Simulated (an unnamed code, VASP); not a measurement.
# BaC2: VASP beside the unnamed code

Wanted: the spread between two codes on one cell, functional and k mesh. The cell comes out of the VASP series on this material, whose earlier steps may have relaxed, scaled or displaced it; both programs get it as it stands.

Calculated with the unnamed code; plane waves, with VASP 6.6.1 beside it; zone-centre phonons at LDA.

### Step 1. Starting point

The structure is tetragonal, space group I4/mmm (No. 139). The conventional cell has a = 4.407 Å, b = 4.407 Å, c = 7.269 Å, α = 90.00°, β = 90.00°, γ = 90.00°. Ba has 10 C at 3.01 to 3.18 Å nearest. C has 1 C at 1.26 Å and 5 Ba at 3.01 to 3.18 Å nearest. Farther neighbours are not listed.

Structure file:

```cif
data_structure
_symmetry_space_group_name_H-M 'I4/mmm'
_symmetry_Int_Tables_number 139
_cell_length_a 4.4070
_cell_length_b 4.4070
_cell_length_c 7.2690
_cell_angle_alpha 90.000
_cell_angle_beta 90.000
_cell_angle_gamma 90.000
_cell_volume 141.18
loop_
_atom_site_label
_atom_site_type_symbol
_atom_site_symmetry_multiplicity
_atom_site_Wyckoff_symbol
_atom_site_fract_x
_atom_site_fract_y
_atom_site_fract_z
_atom_site_occupancy
Ba1 Ba 2 a 0.00000 0.00000 0.00000 1
C1 C 4 e 0.50000 0.50000 0.08652 1
```

### Step 2. VASP: zone-centre phonons, LDA

Second derivatives magnify differences that forces hide, and they need a tight electronic threshold.

Lines of VASP's logs that name or quote its potential files are left out.

Contents of INCAR:

```
SYSTEM = BaC2
PREC = Accurate
ENCUT = 520
EDIFF = 1E-08
NELM = 100
ISMEAR = 0
SIGMA = 0.02
LREAL = .FALSE.
ALGO = Normal
GGA = CA
NBANDS = 15
LORBIT = 11
LWAVE = .FALSE.
LCHARG = .FALSE.
KPAR = 4
IBRION = 8
LEPSILON = .TRUE.
```

Contents of POSCAR:

```
BaC2
1.0
   -2.2035210000      2.2035210000      3.6344930000
    2.2035210000     -2.2035210000      3.6344930000
    2.2035210000      2.2035210000     -3.6344930000
Ba C
1 2
Direct
    0.0000000000      0.0000000000      0.0000000000
    0.5865157192      0.5865157192      0.0000000000
    0.4134842808      0.4134842808      0.0000000000
```

Contents of KPOINTS:

```
Automatic mesh
0
Gamma
12 12 12
0 0 0
```

PAW data sets: Ba_sv and C (LDA family, release 64).

Run with:

```console
mpirun -np 4 vasp_std
```

Numbers of over 12 decimals in the logs are rounded to 6 here.

The log of the run:

```text
[banner, memory and clock lines left out]
running    4 mpi-ranks, on    1 nodes
 distrk:  each k-point on    1 cores,    4 groups
 distr:  one band on    1 cores,    1 groups

 POSCAR found type information on POSCAR BaC
 POSCAR found :  2 types and       3 ions
 LDA part: xc-table for (Slater(with rela. corr.)+CA(PZ))
 , standard interpolation
 POSCAR, INCAR and KPOINTS ok, starting setup
 FFT: planning ... GRIDC
 FFT: planning ... GRID_SOFT
 FFT: planning ... GRID
 WAVECAR not read
 entering main loop
       N       E                     dE             d eps       ncg     rms          rms(c)
DAV:   1     0.817049946938E+02    0.81705E+02   -0.81779E+03  4890   0.105E+03
DAV:   2    -0.194473412845E+02   -0.10115E+03   -0.94935E+02  6810   0.192E+02
DAV:   3    -0.251613393035E+02   -0.57140E+01   -0.56930E+01  6578   0.486E+01
DAV:   4    -0.252698941749E+02   -0.10855E+00   -0.10852E+00  7174   0.658E+00
DAV:   5    -0.252714213050E+02   -0.15271E-02   -0.15271E-02  6690   0.631E-01    0.890E+00
DAV:   6    -0.219529371455E+02    0.33185E+01   -0.72152E+00  6017   0.136E+01    0.439E+00
DAV:   7    -0.217576619406E+02    0.19528E+00   -0.17039E+00  7267   0.698E+00    0.187E+00
DAV:   8    -0.217537752795E+02    0.38867E-02   -0.23280E-01  5989   0.271E+00    0.568E-01
DAV:   9    -0.217428523254E+02    0.10923E-01   -0.43680E-02  6465   0.125E+00    0.939E-02
DAV:  10    -0.217433208778E+02   -0.46855E-03   -0.34490E-03  6099   0.353E-01    0.985E-02
DAV:  11    -0.217433476971E+02   -0.26819E-04   -0.22913E-04  6642   0.103E-01    0.149E-02
DAV:  12    -0.217433477358E+02   -0.38631E-07   -0.24918E-05  6186   0.337E-02    0.146E-02
DAV:  13    -0.217433470606E+02    0.67520E-06   -0.62434E-06  6432   0.161E-02    0.295E-03
DAV:  14    -0.217433470842E+02   -0.23652E-07   -0.57873E-07  6185   0.503E-03    0.240E-03
DAV:  15    -0.217433470687E+02    0.15475E-07   -0.34217E-08  6453   0.128E-03    0.694E-04
DAV:  16    -0.217433470685E+02    0.24238E-09   -0.39159E-09  4587   0.377E-04
   1 F= -.21743347E+02 E0= -.21743347E+02  d E =-.199711E-22
 Linear response reoptimize wavefunctions to high precision
DAV:   1    -0.217433470673E+02    0.12033E-08   -0.14034E-09  4937   0.284E-04
DAV:   2    -0.217433470673E+02   -0.13188E-10   -0.28669E-10  3607   0.113E-04
 Linear response G [H, r] |phi>, progress :
  Direction:   1
       N       E                     dE             d eps       ncg     rms
RMM:   1    -0.619568722916E+02   -0.61957E+02    0.38187E+02 10475   0.849E+01
RMM:   2    -0.656086270425E+02   -0.36518E+01   -0.11244E+01  9101   0.163E+01
RMM:   3    -0.660400413647E+02   -0.43141E+00   -0.19199E+00 10979   0.465E+00
RMM:   4    -0.660831755576E+02   -0.43134E-01   -0.16133E-01 11497   0.123E+00
RMM:   5    -0.660867720389E+02   -0.35965E-02   -0.18903E-02 11663   0.388E-01
RMM:   6    -0.660873386659E+02   -0.56663E-03   -0.20184E-03 11792   0.127E-01
RMM:   7    -0.660874066501E+02   -0.67984E-04    0.12493E-04 12129   0.450E-02
RMM:   8    -0.660874138312E+02   -0.71810E-05   -0.22591E-04 12185   0.146E-02
RMM:   9    -0.660874148256E+02   -0.99445E-06   -0.47345E-06 12211   0.535E-03
RMM:  10    -0.660874148950E+02   -0.69370E-07   -0.31465E-05 12016   0.239E-03
RMM:  11    -0.660874149039E+02   -0.88434E-08   -0.36168E-06 11525   0.145E-03
RMM:  12    -0.660874149501E+02   -0.46230E-07   -0.15405E-05  9940   0.114E-03
RMM:  13    -0.660874148779E+02    0.72155E-07   -0.79944E-06  8274   0.104E-03
RMM:  14    -0.660874149352E+02   -0.57273E-07    0.25534E-06  7390   0.101E-03
RMM:  15    -0.660874149398E+02   -0.46157E-08   -0.15345E-05  6918   0.100E-03
RMM:  16    -0.660874149354E+02    0.43672E-08   -0.13569E-05  6581   0.997E-04
 Linear response G [H, r] |phi>, progress :
  Direction:   2
       N       E                     dE             d eps       ncg     rms
RMM:   1    -0.622275148149E+02   -0.62228E+02    0.38435E+02 10438   0.850E+01
RMM:   2    -0.659451504040E+02   -0.37176E+01   -0.11276E+01  9070   0.159E+01
RMM:   3    -0.663702784727E+02   -0.42513E+00   -0.20170E+00 10888   0.459E+00
RMM:   4    -0.664118353669E+02   -0.41557E-01   -0.18461E-01 11317   0.121E+00
RMM:   5    -0.664151180907E+02   -0.32827E-02   -0.21216E-02 11511   0.386E-01
RMM:   6    -0.664157819331E+02   -0.66384E-03   -0.25749E-03 11615   0.127E-01
RMM:   7    -0.664158604490E+02   -0.78516E-04   -0.93128E-05 11925   0.450E-02
RMM:   8    -0.664158701692E+02   -0.97202E-05   -0.44662E-05 11949   0.149E-02
RMM:   9    -0.664158709040E+02   -0.73484E-06    0.31967E-05 11841   0.569E-03
RMM:  10    -0.664158710517E+02   -0.14770E-06    0.85224E-06 11655   0.266E-03
RMM:  11    -0.664158711268E+02   -0.75085E-07   -0.22745E-05 11084   0.168E-03
RMM:  12    -0.664158711512E+02   -0.24363E-07   -0.22855E-05  9554   0.136E-03
RMM:  13    -0.664158711578E+02   -0.65977E-08   -0.62935E-05  8163   0.125E-03
RMM:  14    -0.664158712073E+02   -0.49552E-07   -0.32287E-05  7386   0.121E-03
[...]
dielectric tensor                  component  1 :     3.369    -0.057    -0.077
 Linear response to external field, progress :
  Direction:   2
       N       E                     dE             d eps       ncg     rms          rms(c)
RMM:   1    -0.518014243475E+00   -0.51801E+00   -0.16372E+00 18551   0.347E+00
[...]
RMM:   1    -0.191610570265E+00   -0.19161E+00    0.16022E-01 15410   0.249E+00
RMM:   2    -0.199052232672E+00   -0.74417E-02   -0.25822E-02 15356   0.579E-01    0.887E-02
RMM:   3    -0.200016317854E+00   -0.96409E-03   -0.13427E-03 18142   0.159E-01    0.599E-02
RMM:   4    -0.200465723836E+00   -0.44941E-03   -0.13187E-04 16514   0.720E-02    0.885E-03
RMM:   5    -0.200526991376E+00   -0.61268E-04   -0.15339E-05 19020   0.191E-02    0.575E-03
RMM:   6    -0.200603835531E+00   -0.76844E-04   -0.17659E-06 18218   0.783E-03    0.809E-04
RMM:   7    -0.200596203369E+00    0.76322E-05   -0.22149E-07 19981   0.202E-03    0.560E-04
RMM:   8    -0.200601617214E+00   -0.54138E-05   -0.33617E-08 19268   0.754E-04    0.296E-05
RMM:   9    -0.200601081074E+00    0.53614E-06    0.24177E-08 21321   0.252E-04    0.440E-05
RMM:  10    -0.200601307962E+00   -0.22689E-06    0.27842E-09 19848   0.116E-04    0.541E-06
RMM:  11    -0.200601230435E+00    0.77527E-07    0.16153E-09 21120   0.578E-05    0.336E-06
RMM:  12    -0.200601239240E+00   -0.88055E-08   -0.66251E-09 20527   0.397E-05    0.108E-06
 first order change of Fermi-energy   0.24466E-04
 force on displaced ion       1 direction 1 :  -1.388  -0.000  -0.000
 Born effective charge ion    1 direction 1 :   2.524   0.000   0.000
 Linear response progress:
  Degree of freedom:   2/  4
       N       E                     dE             d eps       ncg     rms          rms(c)
RMM:   1    -0.192584045042E+00   -0.19258E+00    0.18082E-01  8920   0.246E+00
RMM:   2    -0.199492125523E+00   -0.69081E-02   -0.25233E-02  8946   0.556E-01    0.886E-02
RMM:   3    -0.200351045760E+00   -0.85892E-03   -0.18986E-03 10443   0.174E-01    0.607E-02
RMM:   4    -0.200499207193E+00   -0.14816E-03   -0.15867E-04 10448   0.612E-02    0.355E-02
RMM:   5    -0.200768140882E+00   -0.26893E-03   -0.31999E-05  9369   0.384E-02    0.446E-03
RMM:   6    -0.200781053349E+00   -0.12912E-04   -0.44061E-06 10434   0.101E-02    0.305E-03
RMM:   7    -0.200821552690E+00   -0.40499E-04   -0.59925E-07 10639   0.415E-03    0.521E-04
RMM:   8    -0.200818586142E+00    0.29665E-05   -0.91520E-08 11290   0.124E-03    0.175E-04
RMM:   9    -0.200818885467E+00   -0.29932E-06    0.41503E-09 10986   0.485E-04    0.376E-05
RMM:  10    -0.200818863169E+00    0.22298E-07    0.39951E-08 11947   0.187E-04    0.239E-05
RMM:  11    -0.200818947793E+00   -0.84624E-07   -0.91572E-09 11812   0.747E-05    0.794E-06
RMM:  12    -0.200818968772E+00   -0.20978E-07    0.58270E-09 11997   0.395E-05    0.253E-06
RMM:  13    -0.200818874034E+00    0.94738E-07    0.33408E-09 11483   0.279E-05    0.411E-07
RMM:  14    -0.200818989322E+00   -0.11529E-06    0.20775E-10 10036   0.236E-05    0.442E-07
RMM:  15    -0.200818944896E+00    0.44425E-07   -0.22151E-10  8119   0.223E-05    0.122E-07
RMM:  16    -0.200818991056E+00   -0.46160E-07   -0.39004E-09  7045   0.219E-05    0.627E-08
 first order change of Fermi-energy   0.19439E-05
 force on displaced ion       1 direction 3 :   0.000   0.000  -2.195
 Born effective charge ion    1 direction 3 :   0.000   0.000   2.427
 Linear response progress:
  Degree of freedom:   3/  4
       N       E                     dE             d eps       ncg     rms          rms(c)
RMM:   1    -0.115000737411E+00   -0.11500E+00    0.17834E-02 27958   0.162E+00
RMM:   2    -0.114555606081E+00    0.44513E-03   -0.31134E-03 24675   0.285E-01    0.223E-01
RMM:   3    -0.114602957067E+00   -0.47351E-04   -0.93303E-04 26074   0.152E-01    0.113E-01
RMM:   4    -0.115311855284E+00   -0.70890E-03   -0.61821E-04 26506   0.120E-01    0.248E-02
RMM:   5    -0.115164582403E+00    0.14727E-03   -0.48609E-05 29871   0.285E-02    0.272E-03
RMM:   6    -0.115204136068E+00   -0.39554E-04   -0.67138E-06 31621   0.888E-03    0.170E-03
RMM:   7    -0.115182687797E+00    0.21448E-04   -0.66715E-07 31876   0.310E-03    0.355E-04
RMM:   8    -0.115186493509E+00   -0.38057E-05   -0.11647E-06 34578   0.101E-03    0.126E-04
RMM:   9    -0.115186186661E+00    0.30685E-06    0.21087E-07 34768   0.317E-04    0.297E-05
RMM:  10    -0.115186087575E+00    0.99087E-07   -0.43467E-07 36518   0.115E-04    0.114E-05
RMM:  11    -0.115186146843E+00   -0.59268E-07   -0.15717E-07 37399   0.427E-05    0.307E-06
RMM:  12    -0.115186156259E+00   -0.94167E-08   -0.33884E-08 37311   0.221E-05    0.202E-06
 first order change of Fermi-energy   0.61312E-03
 force on displaced ion       2 direction 1 :  -0.839  -0.000   0.000
 Born effective charge ion    2 direction 1 :  -1.262   0.000   0.000
 Linear response progress:
  Degree of freedom:   4/  4
       N       E                     dE             d eps       ncg     rms          rms(c)
RMM:   1    -0.145336940174E+00   -0.14534E+00    0.12368E-01 10735   0.213E+00
RMM:   2    -0.141571193252E+00    0.37657E-02   -0.10434E-02  8637   0.506E-01    0.420E-01
RMM:   3    -0.137649705946E+00    0.39215E-02   -0.12781E-02  8572   0.457E-01    0.185E-01
RMM:   4    -0.138027631460E+00   -0.37793E-03   -0.11950E-03  9275   0.144E-01    0.945E-02
RMM:   5    -0.138377362729E+00   -0.34973E-03   -0.13290E-04  9686   0.487E-02    0.421E-02
RMM:   6    -0.138632774998E+00   -0.25541E-03   -0.25618E-05  9834   0.241E-02    0.587E-03
RMM:   7    -0.138629742797E+00    0.30322E-05   -0.68217E-07 10549   0.916E-03    0.224E-03
RMM:   8    -0.138631835775E+00   -0.20930E-05   -0.53878E-06 11023   0.373E-03    0.481E-04
RMM:   9    -0.138633043985E+00   -0.12082E-05   -0.29726E-06 11683   0.118E-03    0.258E-04
RMM:  10    -0.138633532916E+00   -0.48893E-06   -0.16556E-06 11484   0.500E-04    0.555E-05
RMM:  11    -0.138633393068E+00    0.13985E-06   -0.20153E-07 12317   0.184E-04    0.295E-05
RMM:  12    -0.138633360647E+00    0.32421E-07   -0.37796E-07 12132   0.807E-05    0.613E-06
RMM:  13    -0.138633430702E+00   -0.70055E-07   -0.12034E-07 12518   0.423E-05    0.244E-06
RMM:  14    -0.138633365764E+00    0.64938E-07   -0.70138E-08 12365   0.275E-05    0.113E-06
RMM:  15    -0.138633447580E+00   -0.81816E-07   -0.32278E-08 10770   0.230E-05    0.449E-07
RMM:  16    -0.138633499011E+00   -0.51431E-07   -0.17497E-08  8607   0.218E-05    0.156E-07
RMM:  17    -0.138633476772E+00    0.22239E-07   -0.17617E-08  7403   0.215E-05    0.387E-08
 first order change of Fermi-energy   0.64387E+00
 force on displaced ion       2 direction 3 :   0.000   0.000 -77.363
 Born effective charge ion    2 direction 3 :   0.000   0.000  -1.213
 Born effective charges drift removed
 Linear response finished
```

Hardware: 4 MPI ranks of Intel Xeon Platinum 8259CL at 2.50GHz (Skylake/Cascade Lake), shared host.

(Continued in part 2 of 2.)

[Lines on the potential files, build, host, timing and source positions are cut from VASP's logs without a mark.]

[Logs are printed without paths, hosts, clocks, repeated set-up lines and the standing remarks that a program may print on its own settings, such as how far it seeks lower states.]

[Hosts, paths, dates, database ids (printed as entryN), source tags and the programs' standing remarks are cut or masked in the printed files.]
